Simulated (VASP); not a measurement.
# Si (P6_3/mmc) in VASP: further runs, part 2 of 2

VASP 6.6.1. The steps go on from the part before.

## 3. Single point, r2SCAN (biaxial strain in the a-b plane: -4.5 %)

Input file POSCAR:

```
Si
1.0
    3.6594724815      0.0000000000      0.0000000000
   -1.8297362408      3.1691961335      0.0000000000
    0.0000000000      0.0000000000      6.5130490748
Si
4
Direct
    0.3333333333      0.6666666667      0.0658881690
    0.6666666667      0.3333333333      0.5658881690
    0.3333333333      0.6666666667      0.4341118310
    0.6666666667      0.3333333333      0.9341118310
```

Input file INCAR.step1:

```
SYSTEM = Si
ALGO = Normal
EDIFF = 1E-4
ENCUT = 520
GGA = PE
ISMEAR = 0
LASPH = .True.
LCHARG = .False.
LREAL = .False.
LWAVE = .True.
NBANDS = 16
NELM = 60
PREC = Accurate
SIGMA = 0.02
```

Input file INCAR.step2:

```
SYSTEM = Si
ALGO = Normal
EDIFF = 1E-6
ENCUT = 520
ISIF = 2
ISMEAR = 0
ISTART = 1
LASPH = .True.
LCHARG = .False.
LMIXTAU = .True.
LREAL = .False.
LWAVE = .False.
METAGGA = R2SCAN
NBANDS = 16
NELM = 60
PREC = Accurate
SIGMA = 0.02
```

Input file KPOINTS:

```
k-points
0
Gamma
  12 12 4
  0 0 0
```

Potentials or basis: VASP PAW PBE potentials, release 64 (Si).

Started as:

```console
cat potpaw_PBE.64/Si/POTCAR > POTCAR
cp INCAR.step1 INCAR
mpirun -np 1 vasp_std > vasp.out
cp INCAR.step2 INCAR
mpirun -np 1 vasp_std > vasp.out
```

OUTCAR:

```text
SYSTEM = Si
   EDIFF = 1E-6
   ENCUT = 520
   ISIF = 2
   ISMEAR = 0
   ISTART = 1
   LASPH = .True.
   LREAL = .False.
   METAGGA = R2SCAN
   NELM = 60
   PREC = Accurate

 ion  position               nearest neighbor table
   1  0.333  0.667  0.066-   4 2.28   4 2.28   4 2.28   3 2.40
   2  0.667  0.333  0.566-   3 2.28   3 2.28   3 2.28   4 2.40
   3  0.333  0.667  0.434-   2 2.28   2 2.28   2 2.28   1 2.40
   4  0.667  0.333  0.934-   1 2.28   1 2.28   1 2.28   2 2.40

  LATTYP: Found a hexagonal cell.
 ALAT       =     3.6594724815
 C/A-ratio  =     1.7797781259

  Lattice vectors:

 A1 = (   3.6594724815,   0.0000000000,   0.0000000000)
 A2 = (  -1.8297362408,   3.1691961335,   0.0000000000)
 A3 = (   0.0000000000,   0.0000000000,   6.5130490748)

Analysis of symmetry for initial positions (statically):
=====================================================================
 Subroutine PRICEL returns:
 Original cell was already a primitive cell.

 Routine SETGRP: Setting up the symmetry group for a
 hexagonal supercell.

 Subroutine GETGRP returns: Found 24 space group operations
 (whereof 12 operations were pure point group operations)
 out of a pool of 24 trial point group operations.

The static configuration has the point symmetry D_3d.
 The point group associated with its full space group is D_6h.

Analysis of symmetry for dynamics (positions and initial velocities):
=====================================================================
 Subroutine PRICEL returns:
 Original cell was already a primitive cell.

 Routine SETGRP: Setting up the symmetry group for a
 hexagonal supercell.

 Subroutine GETGRP returns: Found 24 space group operations
 (whereof 12 operations were pure point group operations)
 out of a pool of 24 trial point group operations.

The dynamic configuration has the point symmetry D_3d.
 The point group associated with its full space group is D_6h.

[... 124 lines left out ...]
  Fermi-wavevector in a.u.,A,eV,Ry     =   0.975882  1.844150 12.957462  0.952347
  Thomas-Fermi vector in A             =   2.106457
   LORBIT       =      0    0 simple, 1 ext, 2 COOP (PROOUT), +10 PAW based schemes
   METAGGA = R2SCAN    functional components
   LHFCALC =     F    Hartree Fock is set to
   AEXX    =    0.0000 exact exchange contribution
   IVDW    =     0    specifies the selected vdW correction
   LEPSILON=     F    determine dielectric tensor
   LRPA    =     F    only Hartree local field effects (RPA)
 non-spin polarized calculation
 Gauss-broadening in eV      SIGMA  =   0.02
  energy-cutoff  :      520.00
  volume of cell :       75.54
 maximum number of plane-waves:      2050
 NGX is ok and might be reduce to    28
   NGX = 13   NGY = 13   NGZ = 25

 number of electron      16.0000000 magnetization

 Free energy of the ion-electron system (eV)
  ---------------------------------------------------
  ext. energy  EPLUGINS =         0.00000000
  ---------------------------------------------------
  free energy    TOTEN  =       -34.77523997 eV

  energy without entropy =      -34.77523997  energy(sigma->0) =      -34.77523997

 E-fermi :   6.9243     XC(G=0): -10.0937

 val. band max:        6.8244942793   @ k =   0.0000   0.0000   0.0000
 cond. band min:       7.2793956478   @ k =   0.3333   0.3333   0.0000
 fundamental gap:      0.4549013685
 Fermi energy:         6.9243443565

 k-point     1 :       0.0000    0.0000    0.0000
  band No.  band energies     occupation
      1      -6.6184      2.00000
      2      -4.4906      2.00000
      3      -1.2891      2.00000
      4       5.4468      2.00000
      5       5.4468      2.00000
      6       5.8103      2.00000
[... 433 lines left out ...]
      3      -0.4259      2.00000
      4       1.3387      2.00000
      5       1.7624      2.00000
      6       4.0544      2.00000
[... 8 lines left out ...]
     15      14.4761      0.00000
     16      15.1916      0.00000

 [... further k-points ...]

------------------------ aborting loop because EDIFF is reached ----------------------------------------

  FORCE on cell =-STRESS in cart. coord.  units (eV):
  Direction    XX          YY          ZZ          XY          YZ          ZX
  --------------------------------------------------------------------------------------
  -------------------------------------------------------------------------------------
  Total        5.8912465      5.8912465     -1.7523853     -0.0000000      0.0000000      0.0000000
  in kB      124.9585052    124.9585052    -37.1696299     -0.0000000      0.0000000      0.0000000
  external PRESSURE =      70.9157935 kB  Pullay stress =       0.0000000 kB

 VOLUME and BASIS-vectors are now :
 -----------------------------------------------------------------------------
  energy-cutoff  :      520.00
  volume of cell :       75.54
      direct lattice vectors                 reciprocal lattice vectors
     3.659472481  0.000000000  0.000000000     0.273263429  0.157768715  0.000000000
    -1.829736241  3.169196133  0.000000000     0.000000000  0.315537429  0.000000000
     0.000000000  0.000000000  6.513049075     0.000000000  0.000000000  0.153537919

 POSITION                                       TOTAL-FORCE (eV/Angst)
 -----------------------------------------------------------------------------------
     -0.00000      2.11280      0.42913        -0.000000      0.000000      0.371892
      1.82974      1.05640      3.68566         0.000000     -0.000000      0.371892
     -0.00000      2.11280      2.82739        -0.000000      0.000000     -0.371892
      1.82974      1.05640      6.08392         0.000000     -0.000000     -0.371892
 -----------------------------------------------------------------------------------
    total drift:                                0.000000     -0.000000      0.000000

  FREE ENERGIE OF THE ION-ELECTRON SYSTEM (eV)
  ---------------------------------------------------
  free  energy   TOTEN  =       -34.7752399744 eV

  energy  without entropy=      -34.7752399744  energy(sigma->0) =      -34.77523997
```

OUTCAR.step1:

```text
SYSTEM = Si
   EDIFF = 1E-4
   ENCUT = 520
   GGA = PE
   ISMEAR = 0
   LASPH = .True.
   LREAL = .False.
   NELM = 60
[... 686 lines left out ...]
      1.82974      1.05640      3.68566         0.000000     -0.000000      0.411489
     -0.00000      2.11280      2.82739        -0.000000      0.000000     -0.411489
      1.82974      1.05640      6.08392         0.000000     -0.000000     -0.411489
 -----------------------------------------------------------------------------------
    total drift:                                0.000000     -0.000000      0.000000

  FREE ENERGIE OF THE ION-ELECTRON SYSTEM (eV)
  ---------------------------------------------------
  free  energy   TOTEN  =       -21.3441125756 eV

  energy  without entropy=      -21.3441125756  energy(sigma->0) =      -21.34411258
```

OSZICAR.step1:

```text
N       E                     dE             d eps       ncg     rms          rms(c)
DAV:   1     0.275278504028E+02    0.27528E+02   -0.60913E+03  1824   0.829E+02
DAV:   2    -0.200271000202E+02   -0.47555E+02   -0.42944E+02  2544   0.124E+02
DAV:   3    -0.218160999392E+02   -0.17890E+01   -0.17773E+01  2440   0.225E+01
DAV:   4    -0.218355486246E+02   -0.19449E-01   -0.19444E-01  2288   0.302E+00
DAV:   5    -0.218358666738E+02   -0.31805E-03   -0.31804E-03  2488   0.364E-01    0.748E+00
DAV:   6    -0.214845947336E+02    0.35127E+00   -0.16710E-01  2152   0.205E+00    0.454E+00
DAV:   7    -0.213425584656E+02    0.14204E+00   -0.32296E-01  2288   0.288E+00    0.389E-01
DAV:   8    -0.213437431470E+02   -0.11847E-02   -0.31446E-02  2064   0.101E+00    0.189E-01
DAV:   9    -0.213439798194E+02   -0.23667E-03   -0.10458E-03  2448   0.199E-01    0.102E-01
DAV:  10    -0.213441017860E+02   -0.12197E-03   -0.21595E-04  2120   0.787E-02    0.307E-02
DAV:  11    -0.213441125756E+02   -0.10790E-04   -0.66713E-05  1568   0.471E-02
   1 F= -.21344113E+02 E0= -.21344113E+02  d E =-.524662E-27
```

Wall time 2.8 min (1 thread of Intel Xeon Platinum 8259CL at 2.50GHz (Skylake/Cascade Lake), shared host); peak memory 0.21 GiB.

What came out:

```
Free energy            : -34.7752 eV
Pressure               : 7.1 GPa
Largest force          : 0.372 eV/Å
Band gap on the k mesh : 0.45 eV (least direct gap 1.24 eV)
```

Forces in eV/Å, atoms in the order of the input:
```
Si   0.000  0.000  0.372
Si   0.000  0.000  0.372
Si   0.000  0.000 -0.372
Si   0.000  0.000 -0.372
```

Levels at points of the mesh, in eV from the valence-band top:
```tsv
k point	band 4	band 5	band 6	band 7	band 8	band 9	band 10	band 11	band 12	band 13
(0.00, 0.00, 0.00)	-1.38	-1.38	-1.01	0.00	0.00	1.24	2.31	2.39	2.39	4.41
(0.50, 0.00, 0.00)	-6.85	-5.31	-3.52	-3.25	-1.78	0.69	2.55	2.60	3.35	3.82
(0.00, 0.00, 0.50)	-5.21	-0.82	-0.82	-0.82	-0.82	2.80	2.80	3.31	3.31	3.31
(0.50, 0.00, 0.50)	-8.04	-3.19	-3.19	-2.66	-2.66	0.78	0.78	1.55	1.55	5.80
```

Caveat: the cell differs from its parent crystal (biaxial strain in the a-b plane: -4.5 %); the stress differs along the axes, from -4 to 12 GPa; semilocal functionals underestimate gaps, and a narrow one can read as zero; the PAW data sets were made with another functional, which shifts forces and pressure a little. A k mesh can miss the band edges.

## 4. Single point, r2SCAN (biaxial strain in the a-b plane: -3.0 %, then relaxed in part)

Input file POSCAR:

```
Si
1.0
    3.7169511069      0.0000000000      0.0000000000
   -1.8584755534      3.2189740832      0.0000000000
    0.0000000000      0.0000000000      6.4093889234
Si
4
Direct
    0.3333333333      0.6666666667      0.0658881690
    0.6666666667      0.3333333333      0.5658881690
    0.3333333333      0.6666666667      0.4341118310
    0.6666666667      0.3333333333      0.9341118310
```

Input file INCAR.step1:

```
SYSTEM = Si
PREC     = Accurate       ! precision mode
ENCUT    = 520            ! plane-wave cutoff, eV
ISMEAR   = 0              ! smearing method
SIGMA    = 0.02           ! smearing width, eV
LREAL    = .False.        ! projectors in reciprocal space
LASPH    = .True.         ! aspherical terms in the spheres
NELM     = 100            ! most SCF steps
NBANDS   = 16             ! bands
GGA      = PE             ! functional
ALGO     = Normal         ! electronic algorithm
EDIFF    = 1E-4           ! SCF threshold, eV
LWAVE    = .True.         ! write WAVECAR
LCHARG   = .False.        ! write CHGCAR
```

Input file INCAR.step2:

```
SYSTEM = Si
PREC     = Accurate       ! precision mode
ENCUT    = 520            ! plane-wave cutoff, eV
EDIFF    = 1E-6           ! SCF threshold, eV
ISMEAR   = 0              ! smearing method
SIGMA    = 0.02           ! smearing width, eV
LREAL    = .False.        ! projectors in reciprocal space
LASPH    = .True.         ! aspherical terms in the spheres
NELM     = 100            ! most SCF steps
ALGO     = Normal         ! electronic algorithm
ISIF     = 2              ! what is computed and relaxed
LWAVE    = .False.        ! write WAVECAR
LCHARG   = .False.        ! write CHGCAR
METAGGA  = R2SCAN         ! meta-GGA
LMIXTAU  = .True.       
NBANDS   = 16             ! bands
ISTART   = 1
```

Input file KPOINTS:

```
Automatic mesh
0
Gamma
  12 12 4
  0 0 0
```

Started as:

```console
cat potpaw_PBE.64/Si/POTCAR > POTCAR
cp INCAR.step1 INCAR
mpirun -np 1 vasp_std > vasp.out
cp INCAR.step2 INCAR
mpirun -np 1 vasp_std > vasp.out
```

It took 2.8 min on 1 thread of Intel Xeon Platinum 8259CL at 2.50GHz (Skylake/Cascade Lake), shared host; peak memory 0.21 GiB.

It converged, with:

- Free energy: -34.9398 eV
- Pressure: 5.0 GPa
- Largest force: 0.006 eV/Å
- Band gap on the k mesh: 0.55 eV (least direct gap 1.83 eV)

Forces on the atoms (eV/Å):
```
Si   0.000  0.000 -0.006
Si   0.000  0.000 -0.006
Si   0.000  0.000  0.006
Si   0.000  0.000  0.006
```

Stress tensor (GPa, compression positive):
```
 7.70  0.00  0.00
 0.00  7.70  0.00
 0.00  0.00 -0.32
```

Levels at points of the mesh, in eV from the valence-band top:
| k point | band 4 | band 5 | band 6 | band 7 | band 8 | band 9 | band 10 | band 11 | band 12 | band 13 |
| --- | --- | --- | --- | --- | --- | --- | --- | --- | --- | --- |
| (0.00, 0.00, 0.00) | -1.52 | -1.52 | -0.85 | 0.00 | 0.00 | 1.83 | 1.92 | 2.23 | 2.23 | 4.43 |
| (0.50, 0.00, 0.00) | -6.63 | -5.26 | -3.48 | -3.30 | -1.69 | 0.62 | 2.59 | 2.76 | 3.23 | 4.29 |
| (0.00, 0.00, 0.50) | -4.97 | -0.92 | -0.92 | -0.92 | -0.92 | 2.55 | 2.55 | 3.23 | 3.23 | 3.23 |
| (0.50, 0.00, 0.50) | -7.91 | -3.04 | -3.04 | -2.66 | -2.66 | 0.93 | 0.93 | 1.63 | 1.63 | 5.82 |

Caveat: the cell differs from its parent crystal (biaxial strain in the a-b plane: -3.0 %, then relaxed in part); the stress differs along the axes, from -0 to 8 GPa; semilocal functionals underestimate gaps, and a narrow one can read as zero; the PAW data sets were made with another functional, which shifts forces and pressure a little.

## 5. Summary

| cell | gap on the mesh (eV) | pressure (GPa) | largest force (eV/Å) |
| --- | --- | --- | --- |
| a = 3.659, b = 3.659, c = 6.449 Å, angles 90.0, 90.0, 120.0°, 4 atoms, atomic positions A | 0.28 | 8.0 | 0.01 |
| a = 3.659, b = 3.659, c = 6.513 Å, angles 90.0, 90.0, 120.0°, 4 atoms, atomic positions B | 0.45 | 7.1 | 0.37 |
| a = 3.717, b = 3.717, c = 6.409 Å, angles 90.0, 90.0, 120.0°, 4 atoms, atomic positions B | 0.55 | 5.0 | 0.01 |

Alike in all rows: task single point; level r2SCAN; potentials or basis VASP PAW PBE potentials, release 64 (Si); no spin polarisation; k mesh 12 × 12 × 4; cutoff (eV) 520; smearing gaussian 0.02 eV.

Caveats: semilocal functionals underestimate gaps, and a narrow one can read as zero; the PAW data sets were made with another functional, which shifts forces and pressure a little; the stress differs along the axes, from -0 to 12 GPa (at least some runs); the stress differs along the axes, from -4 to 12 GPa (at least some runs); the stress differs along the axes, from -0 to 8 GPa (at least some runs).

Absolute energies hang on the potentials; compare differences alone.
